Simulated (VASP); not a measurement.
## ZnSe (Stilleite): single point with PBE

**Measured values to compare with.**

From “Alloy Disordering Effects on the Thermal Conductivity and Energy Gap Temperature Dependence of Cd1−xZnxSe Ternary Crystals Grown by the Bridgman Method”, 2023, pmc:10253836, for a bulk crystal of ZnSe at 300 K: band gap 2.695 ± 0.003 eV (an exciton energy, a little under the gap).

ZnSe (Stilleite):

```
Zn Se
1.0
     0.00000    2.86623    2.86623
     2.86623    0.00000    2.86623
     2.86623    2.86623    0.00000
Zn Se
1 1
Cartesian
  0.0000 0.0000 0.0000
  1.4331 1.4331 1.4331
```

```json
{
 "Program": "VASP 6.6.1",
 "Task": "single point",
 "Functional": "PBE",
 "Potentials or basis": "VASP PAW PBE potentials, release 64 (Zn, Se)",
 "Cutoff": "500 eV",
 "k mesh": "6 × 6 × 6",
 "Occupations": "gaussian, width 0.01 eV",
 "Spin": "no spin polarisation"
}
```

```json
{
  "Pressure": "0.2 GPa",
  "Band gap on the k mesh": "1.15 eV, direct"
}
```

Levels at points of the mesh, in eV from the valence-band top:
```
           k point  band 7  band 8  band 9  band 10  band 11  band 12
(0.00, 0.00, 0.00)    0.00    0.00    0.00     1.15     5.81     5.81
(0.50, 0.00, 0.00)   -5.01   -0.82   -0.82     2.48     6.38     6.38
(0.50, 0.50, 0.00)   -4.61   -2.07   -2.07     3.06     3.45    10.49
```

It took 8 s on 1 thread of AMD EPYC 9R45 96-Core Processor (Zen 5) (shared host), peak memory 0.14 GiB.

Against the measured gap of ZnSe, 2.695 eV (an exciton energy, a little under the gap; 300 K; “Alloy Disordering Effects on the Thermal Conductivity and Energy Gap Temperature Dependence of Cd1−xZnxSe Ternary Crystals Grown by the Bridgman Method”, 2023, pmc:10253836), the calculated 1.15 eV is off by -1.54 eV. So large a miss can be the level of theory's own, or it may mean another phase, state or a wrong row. Spin-orbit coupling on Se is left out. The value is that of PBE, without temperature or zero-point motion. Semilocal functionals fall short of measured gaps as a rule.
